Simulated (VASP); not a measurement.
# Si (Imma) in VASP: a series of runs

The runs below take Si through single point, with LDA.

Program: VASP 6.6.1. These are calculated values, not measurements. Logs are shortened: lines on timing, memory, paths and dates and some standing lists are left out, and cuts for length are marked.

## 1. The cell of the first run

It takes space group Imma (No. 74, orthorhombic). Conventional cell: a = 3.820 Å, b = 3.820 Å, c = 5.402 Å, α = 90.00°, β = 90.00°, γ = 90.00°. Within 3.0 Å of Si (site symmetry mm2) lie 4 Si at 2.30 to 2.38 Å.

## 2. Single point, LDA

INCAR reads:

```
SYSTEM = Si
ALGO     = Normal         ! electronic algorithm
EDIFF    = 1E-6           ! SCF threshold, eV
ENCUT    = 520            ! plane-wave cutoff, eV
ISIF     = 2              ! what is computed and relaxed
ISMEAR   = 0              ! smearing method
LASPH    = .True.         ! aspherical terms in the spheres
LCHARG   = .False.        ! write CHGCAR
LREAL    = .False.        ! projectors in reciprocal space
LWAVE    = .False.        ! write WAVECAR
NBANDS   = 11             ! bands
NELM     = 80             ! most SCF steps
PREC     = Accurate       ! precision mode
SIGMA    = 0.05           ! smearing width, eV
```

KPOINTS reads:

```
k-points
0
Gamma
  12 12 12
  0 0 0
```

POSCAR reads:

```
Si
1.0
    0.0000000000      2.7009735863      2.7009735863
    2.7009735863      0.0000000000      2.7009735863
    2.7009735863      2.7009735863      0.0000000000
Si
2
Direct
    0.5066642636      0.4933357364      0.4933357364
    0.7433357364      0.7566642636      0.7566642636
```

Potentials or basis: VASP PAW LDA potentials, release 64 (Si).

Started as:

```console
$ cat potpaw_LDA.64/Si/POTCAR > POTCAR
$ mpirun -np 1 vasp_std > vasp.out
```

OUTCAR:

```text
SYSTEM = Si
   EDIFF = 1E-6
   ENCUT = 520
   ISIF = 2
   ISMEAR = 0
   LASPH = .True.
   LREAL = .False.
   NELM = 80
   PREC = Accurate

 ion  position               nearest neighbor table
   1  0.507  0.493  0.493-   2 2.30   2 2.30   2 2.38   2 2.38
   2  0.743  0.757  0.757-   1 2.30   1 2.30   1 2.38   1 2.38

  LATTYP: Found a face centered cubic cell.
 ALAT       =     5.4019471726

  Lattice vectors:

 A1 = (   0.0000000000,   2.7009735863,   2.7009735863)
 A2 = (   2.7009735863,   0.0000000000,   2.7009735863)
 A3 = (   2.7009735863,   2.7009735863,   0.0000000000)

Analysis of symmetry for initial positions (statically):
=====================================================================
 Subroutine PRICEL returns:
 Original cell was already a primitive cell.

 Routine SETGRP: Setting up the symmetry group for a
 face centered cubic supercell.

 Subroutine GETGRP returns: Found  8 space group operations
 (whereof  4 operations were pure point group operations)
 out of a pool of 48 trial point group operations.

The static configuration has the point symmetry C_2v.
 The point group associated with its full space group is D_2h.

Analysis of symmetry for dynamics (positions and initial velocities):
=====================================================================
 Subroutine PRICEL returns:
 Original cell was already a primitive cell.

 Routine SETGRP: Setting up the symmetry group for a
 face centered cubic supercell.

 Subroutine GETGRP returns: Found  8 space group operations
 (whereof  4 operations were pure point group operations)
 out of a pool of 48 trial point group operations.

The dynamic configuration has the point symmetry C_2v.
 The point group associated with its full space group is D_2h.

 Subroutine INISYM returns: Found  8 space group operations
 (whereof  4 operations are pure point group operations),
 and found     1 'primitive' translations

----------------------------------------------------------------------------------------

                                     Primitive cell

  volume of cell :      39.4086

  direct lattice vectors                    reciprocal lattice vectors
     0.000000000  2.700973586  2.700973586    -0.185118434  0.185118434  0.185118434
     2.700973586  0.000000000  2.700973586     0.185118434 -0.185118434  0.185118434
     2.700973586  2.700973586  0.000000000     0.185118434  0.185118434 -0.185118434

  length of vectors
     3.819753477  3.819753477  3.819753477     0.320634533  0.320634533  0.320634533

  position of ions in fractional coordinates (direct lattice)
     0.506664264  0.493335736  0.493335736
     0.743335736  0.756664264  0.756664264

  ion indices of the primitive-cell ions
   primitive index   ion index
                 1           1
                 2           2

----------------------------------------------------------------------------------------

 KPOINTS: k-points

Automatic generation of k-mesh.
 Grid dimensions read from file:
 generate k-points for:   12   12   12

 Generating k-lattice:

  Cartesian coordinates                     Fractional coordinates (reciprocal lattice)
    -0.015426536  0.015426536  0.015426536     0.083333333  0.000000000  0.000000000
     0.015426536 -0.015426536  0.015426536     0.000000000  0.083333333  0.000000000
     0.015426536  0.015426536 -0.015426536     0.000000000  0.000000000  0.083333333

  Length of vectors
     0.026719544  0.026719544  0.026719544

  Shift w.r.t. Gamma in fractional coordinates (k-lattice)
     0.000000000  0.000000000  0.000000000

 Subroutine IBZKPT returns following result:
 ===========================================

 Found    280 irreducible k-points:

 Following reciprocal coordinates:
            Coordinates               Weight
  0.000000  0.000000  0.000000      1.000000
  0.083333  0.000000  0.000000      4.000000
  0.000000  0.083333  0.000000      4.000000
  0.166667  0.000000  0.000000      4.000000
  0.000000  0.166667  0.000000      4.000000
  0.250000  0.000000  0.000000      4.000000
[... 16 lines left out ...]
  0.166667 -0.083333 -0.083333      4.000000
  0.333333  0.083333  0.000000      8.000000
 [... further k-points ...]
   k-points           NKPTS =    280   k-points in BZ     NKDIM =    280   number of bands    NBANDS=     11
   number of dos      NEDOS =    301   number of ions     NIONS =      2
   total plane-waves  NPLWV =  21952
   dimension x,y,z NGX =    28 NGY =   28 NGZ =   28
   dimension x,y,z NGXF=    56 NGYF=   56 NGZF=   56
   ions per type =               2
   NGX,Y,Z   is equivalent  to a cutoff of  12.19, 12.19, 12.19 a.u.
   NGXF,Y,Z  is equivalent  to a cutoff of  24.37, 24.37, 24.37 a.u.
 SYSTEM =  Si
   PREC   = accura    normal or accurate (medium, high low for compatibility)
   ISTART =      0    job   : 0-new  1-cont  2-samecut
   ICHARG =      2    charge: 1-file 2-atom 10-const
   ISPIN  =      1    spin polarized calculation?
   LNONCOLLINEAR =      F non collinear calculations
   LSORBIT =      F    spin-orbit coupling
   LASPH  =      T    aspherical Exc in radial PAW
   ENCUT  =  520.0 eV  38.22 Ry    6.18 a.u.   7.10  7.10  7.10*2*pi/ulx,y,z
   NELM   =     80;   NELMIN=  2; NELMDL= -5     # of ELM steps
   EDIFF  = 0.1E-05   stopping-criterion for ELM
   LREAL  =      F    real-space projection
   EDIFFG = 0.1E-04   stopping-criterion for IOM
   NSW    =      0    number of steps for IOM
   IBRION =     -1    ionic relax: 0-MD 1-quasi-New 2-CG
   NFREE  =      0    steps in history (QN), initial steepest desc. (CG)
   ISIF   =      2    stress and relaxation
   ISYM   =      2    0-nonsym 1-usesym 2-fastsym
   POTIM  = 0.5000    time-step for ionic-motion
   TEBEG  =    0.0;   TEEND  =   0.0 temperature during run
   PSTRESS=    0.0 pullay stress
   NELECT =       8.0000    total number of electrons
   NUPDOWN=      -1.0000    fix difference up-down
   EMIN   =  10.00;   EMAX   =-10.00  energy-range for DOS
   EFERMI =   0.00;   METHOD = LEGACY
   ISMEAR =     0;   SIGMA  =   0.05  broadening in eV -4-tet -1-fermi 0-gaus
   EFERMI_NEDOS =   21; number of points for ismear=-14 and -15
   IALGO  =     38    algorithm
   IMIX   =      4    mixing-type and parameters
     AMIX     =   0.40;   BMIX     =  1.00
     AMIX_MAG =   1.60;   BMIX_MAG =  1.00
  volume/ion in A,a.u.               =      19.70       132.97
  Fermi-wavevector in a.u.,A,eV,Ry     =   0.962146  1.818193 12.595263  0.925726
  Thomas-Fermi vector in A             =   2.091580
   LORBIT       =      0    0 simple, 1 ext, 2 COOP (PROOUT), +10 PAW based schemes
   GGA     = CA    functional components
   LHFCALC =     F    Hartree Fock is set to
   AEXX    =    0.0000 exact exchange contribution
   IVDW    =     0    specifies the selected vdW correction
   LEPSILON=     F    determine dielectric tensor
   LRPA    =     F    only Hartree local field effects (RPA)
 non-spin polarized calculation
 Gauss-broadening in eV      SIGMA  =   0.05
  energy-cutoff  :      520.00
  volume of cell :       39.41
 maximum number of plane-waves:      1074
   NGX = 15   NGY = 15   NGZ = 15

 number of electron       7.9999999 magnetization

 Free energy of the ion-electron system (eV)
  ---------------------------------------------------
  ext. energy  EPLUGINS =         0.00000000
  ---------------------------------------------------
  free energy    TOTEN  =       -11.88462869 eV

  energy without entropy =      -11.88458206  energy(sigma->0) =      -11.88460537

 E-fermi :   6.2878     XC(G=0):  -9.6662

 val. band max:        6.2810273745   @ k =   0.0000   0.0000   0.0000
 cond. band min:       6.3262728226   @ k =   0.0000   0.4167   0.4167
 fundamental gap:      0.0452454481
 Fermi energy:         6.2878356331

 k-point     1 :       0.0000    0.0000    0.0000
  band No.  band energies     occupation
      1      -6.1392      2.00000
      2       5.5861      2.00000
      3       5.9456      2.00000
      4       6.2810      1.15270
      5       8.2579      0.00000
      6       8.4436      0.00000
      7       8.6661      0.00000
      8       9.3178      0.00000
      9      13.6599      0.00000
     10      13.6630      0.00000
     11      13.6936      0.00000

 k-point     2 :       0.0833    0.0000    0.0000
  band No.  band energies     occupation
      1      -6.0480      2.00000
      2       5.2037      2.00000
      3       5.4655      2.00000
      4       5.9402      2.00000
      5       8.3810      0.00000
      6       8.6072      0.00000
      7       8.8583      0.00000
      8      10.0010      0.00000
      9      13.3935      0.00000
     10      13.4175      0.00000
     11      14.0758      0.00000

 k-point     3 :       0.0000    0.0833    0.0000
  band No.  band energies     occupation
      1      -6.0460      2.00000
      2       4.8625      2.00000
      3       5.7070      2.00000
      4       6.0976      2.00000
      5       8.5057      0.00000
      6       8.5525      0.00000
      7       8.7960      0.00000
      8       9.9537      0.00000
      9      13.3526      0.00000
     10      13.3753      0.00000
     11      14.0687      0.00000

 k-point     4 :       0.1667    0.0000    0.0000
  band No.  band energies     occupation
      1      -5.7775      2.00000
      2       3.6446      2.00000
      3       5.1954      2.00000
      4       5.6133      2.00000
      5       8.1687      0.00000
      6       8.9573      0.00000
      7       9.2689      0.00000
      8      11.4331      0.00000
      9      13.0237      0.00000
     10      13.0926      0.00000
     11      14.8613      0.00000

 k-point     5 :       0.0000    0.1667    0.0000
  band No.  band energies     occupation
      1      -5.7689      2.00000
      2       3.3829      2.00000
      3       5.3710      2.00000
      4       5.7387      2.00000
      5       8.3021      0.00000
      6       8.9792      0.00000
      7       9.2653      0.00000
      8      11.3364      0.00000
      9      12.9231      0.00000
     10      12.9523      0.00000
     11      14.8240      0.00000
[... 211 lines left out ...]
 k-point    21 :       0.0000    0.2500    0.0833
  band No.  band energies     occupation
      1      -5.4081      2.00000
      2       2.3813      2.00000
      3       4.8633      2.00000
      4       4.9991      2.00000
      5       8.3455      0.00000
      6       9.2848      0.00000
      7       9.9058      0.00000
      8      11.1746      0.00000
      9      13.2868      0.00000
     10      13.7467      0.00000
     11      15.3698      0.00000

 k-point    22 :       0.0833    0.0000    0.2500
  band No.  band energies     occupation
      1      -5.4039      2.00000
      2       2.3198      2.00000
      3       4.7542      2.00000
      4       5.2143      2.00000
      5       8.3698      0.00000
      6       9.0319      0.00000
      7      10.1130      0.00000
      8      11.2803      0.00000
      9      13.2162      0.00000
     10      13.6639      0.00000
     11      15.2964      0.00000

 k-point    23 :       0.1667   -0.0833   -0.0833
  band No.  band energies     occupation
      1      -5.4187      2.00000
      2       2.5475      2.00000
      3       4.5931      2.00000
      4       5.1316      2.00000
      5       8.2604      0.00000
      6       8.9734      0.00000
      7      10.0665      0.00000
      8      11.3998      0.00000
      9      13.3413      0.00000
     10      13.8022      0.00000
     11      15.2730      0.00000

 k-point    24 :       0.3333    0.0833    0.0000
  band No.  band energies     occupation
      1      -4.8895      2.00000
      2       1.1407      2.00000
      3       4.3875      2.00000
      4       4.7200      2.00000
      5       8.1105      0.00000
      6       9.1990      0.00000
      7       9.8809      0.00000
      8      11.8462      0.00000
      9      14.4933      0.00000
     10      14.6999      0.00000
     11      15.1778      0.00000

 [... further k-points ...]

------------------------ aborting loop because EDIFF is reached ----------------------------------------

  FORCE on cell =-STRESS in cart. coord.  units (eV):
  Direction    XX          YY          ZZ          XY          YZ          ZX
  --------------------------------------------------------------------------------------
  -------------------------------------------------------------------------------------
  Total       -0.0015554      0.0874287      0.0874287      0.0000000     -0.7220711      0.0000000
  in kB       -0.0632355      3.5544586      3.5544586      0.0000000    -29.3561801      0.0000000
  external PRESSURE =       2.3485606 kB  Pullay stress =       0.0000000 kB

 VOLUME and BASIS-vectors are now :
 -----------------------------------------------------------------------------
  energy-cutoff  :      520.00
  volume of cell :       39.41
      direct lattice vectors                 reciprocal lattice vectors
     0.000000000  2.700973586  2.700973586    -0.185118434  0.185118434  0.185118434
     2.700973586  0.000000000  2.700973586     0.185118434 -0.185118434  0.185118434
     2.700973586  2.700973586  0.000000000     0.185118434  0.185118434 -0.185118434

 POSITION                                       TOTAL-FORCE (eV/Angst)
 -----------------------------------------------------------------------------------
      2.66497      2.70097      2.70097         0.970671      0.000000      0.000000
      4.08746      4.05146      4.05146        -0.970671      0.000000      0.000000
 -----------------------------------------------------------------------------------
    total drift:                                0.000000      0.000000     -0.000000

  FREE ENERGIE OF THE ION-ELECTRON SYSTEM (eV)
  ---------------------------------------------------
  free  energy   TOTEN  =       -11.8846286888 eV

  energy  without entropy=      -11.8845820559  energy(sigma->0) =      -11.88460537
```

Run time: 1.8 min. Hardware: 1 thread of Intel Xeon Platinum 8259CL at 2.50GHz (Skylake/Cascade Lake), shared host; peak memory 0.2 GiB.

Results:

* Free energy: -11.8846 eV
* Pressure: 0.2 GPa
* Largest force: 0.971 eV/Å
* Band gap on the k mesh: 0.05 eV, indirect (least direct gap 1.98 eV)

Forces in eV/Å, atoms in the order of the input:
```
Si   0.971  0.000  0.000
Si  -0.971  0.000  0.000
```

Levels at points of the mesh, in eV from the valence-band top:
| k point | band 1 | band 2 | band 3 | band 4 | band 5 | band 6 | band 7 | band 8 | band 9 |
| --- | --- | --- | --- | --- | --- | --- | --- | --- | --- |
| (0.00, 0.00, 0.00) | -12.42 | -0.69 | -0.34 | 0.00 | 1.98 | 2.16 | 2.39 | 3.04 | 7.38 |
| (0.50, 0.00, 0.00) | -10.12 | -7.25 | -1.79 | -1.40 | 1.09 | 2.65 | 3.08 | 7.12 | 10.35 |
| (0.00, 0.50, 0.00) | -9.96 | -7.59 | -1.69 | -1.34 | 1.17 | 2.78 | 3.22 | 7.24 | 10.04 |
| (0.50, 0.50, 0.00) | -8.22 | -8.22 | -3.23 | -3.23 | 0.22 | 0.22 | 9.78 | 9.78 | 10.56 |
| (0.00, 0.50, 0.50) | -8.44 | -7.99 | -3.37 | -3.13 | 0.05 | 0.39 | 9.71 | 9.81 | 10.61 |

A k mesh can miss the band edges.

(Continued in part 2 of 2.)
